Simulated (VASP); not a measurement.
# Ga: free energy less that at the narrowest width against gaussian width σ, fitted and tested on a withheld row

System: Ga, 4 Ga in the cell. From the study “Ga: accuracy against cost in the plane-wave cutoff and smearing”.

Method: convergence of PBE results with the smearing; plane waves and PAW (VASP 6.6.1).

One cell and one 5×5×4 mesh.

Results; the value marked ? is withheld:

```csv
Gaussian width σ (eV),free energy less that at the narrowest width (meV/atom)
0.01,0.00
0.05,-0.17
0.1,-0.65
0.2,?
0.5,-11.02
```

Fit the rows given and predict the free energy less that at the narrowest width at gaussian width σ = 0.2 eV.

**Law.** In a metal whose density of states N is smooth at the Fermi level, smearing lowers the free energy by N σ²/4; the slope and curvature of N add a term in σ⁴, so the fit is a parabola in s = σ². In symbols, F = c0 + c1 s + c2 s², with free energy less that at the narrowest width in meV/atom.

**Fit.** Least squares on 4 rows gives c0 = 0.001632, c1 = -66.2145 and c2 = 88.5121.

```
Gaussian width σ (eV)         s  computed      fit  computed − fit
                 0.01  1.000e-4      0.00   -0.005           0.005
                 0.05    0.0025     -0.17   -0.163          -0.007
                  0.1      0.01     -0.65   -0.652           0.002
                  0.5      0.25    -11.02  -11.020           0.000
```

The linear term gives N = 0.26 states per eV and atom, an average over the width; on a finite mesh the narrowest widths see single levels, not a smooth N.

**Prediction.** At gaussian width σ = 0.2 eV, s = 0.04, so the law predicts -2.505 meV/atom. The computed value is -2.10 meV/atom, 0.405 above the prediction. The row lies between fitted rows, so this is an interpolation.

So the prediction fails: the law follows the fitted rows but not this one.

Wall times in the study that this comes from, which may hold more runs than are used here (VASP, SCF, PBE, Ga, 4 atoms, k-mesh 5×5×4), all on 4 MPI ranks of Intel Xeon 6975P-C (Granite Rapids), shared host:

| cutoff | runs | wall time |
| --- | --- | --- |
| 170 eV | 1 | 3.2 s |
| 210 eV | 1 | 3.6 s |
| 250 eV | 1 | 4 s |
| 280 eV | 1 | 4.8 s |
| 330 eV | 1 | 7.2 s |
| 370 eV | 1 | 7.6 s |
| 450 eV | 1 | 8 s |
| 570 eV | 1 | 13 s |
| 400 eV | 11 | 9.2 to 10 s each |

[Lines on the potential files, build, host, timing and source positions are cut from VASP's logs without a mark.]

[Logs are printed without paths, hosts, clocks, repeated set-up lines and the standing remarks that a program may print on its own settings, such as how far it seeks lower states.]

[Hosts, paths, dates, database ids (printed as entryN), source tags and the programs' standing remarks are cut or masked in the printed files.]

[A measured line is paired with the nearest computed mode of its activity, which favours agreement.]

[In band tables of VASP the shares of atoms and orbitals are scaled to a sum of 1 inside the atoms' spheres.]
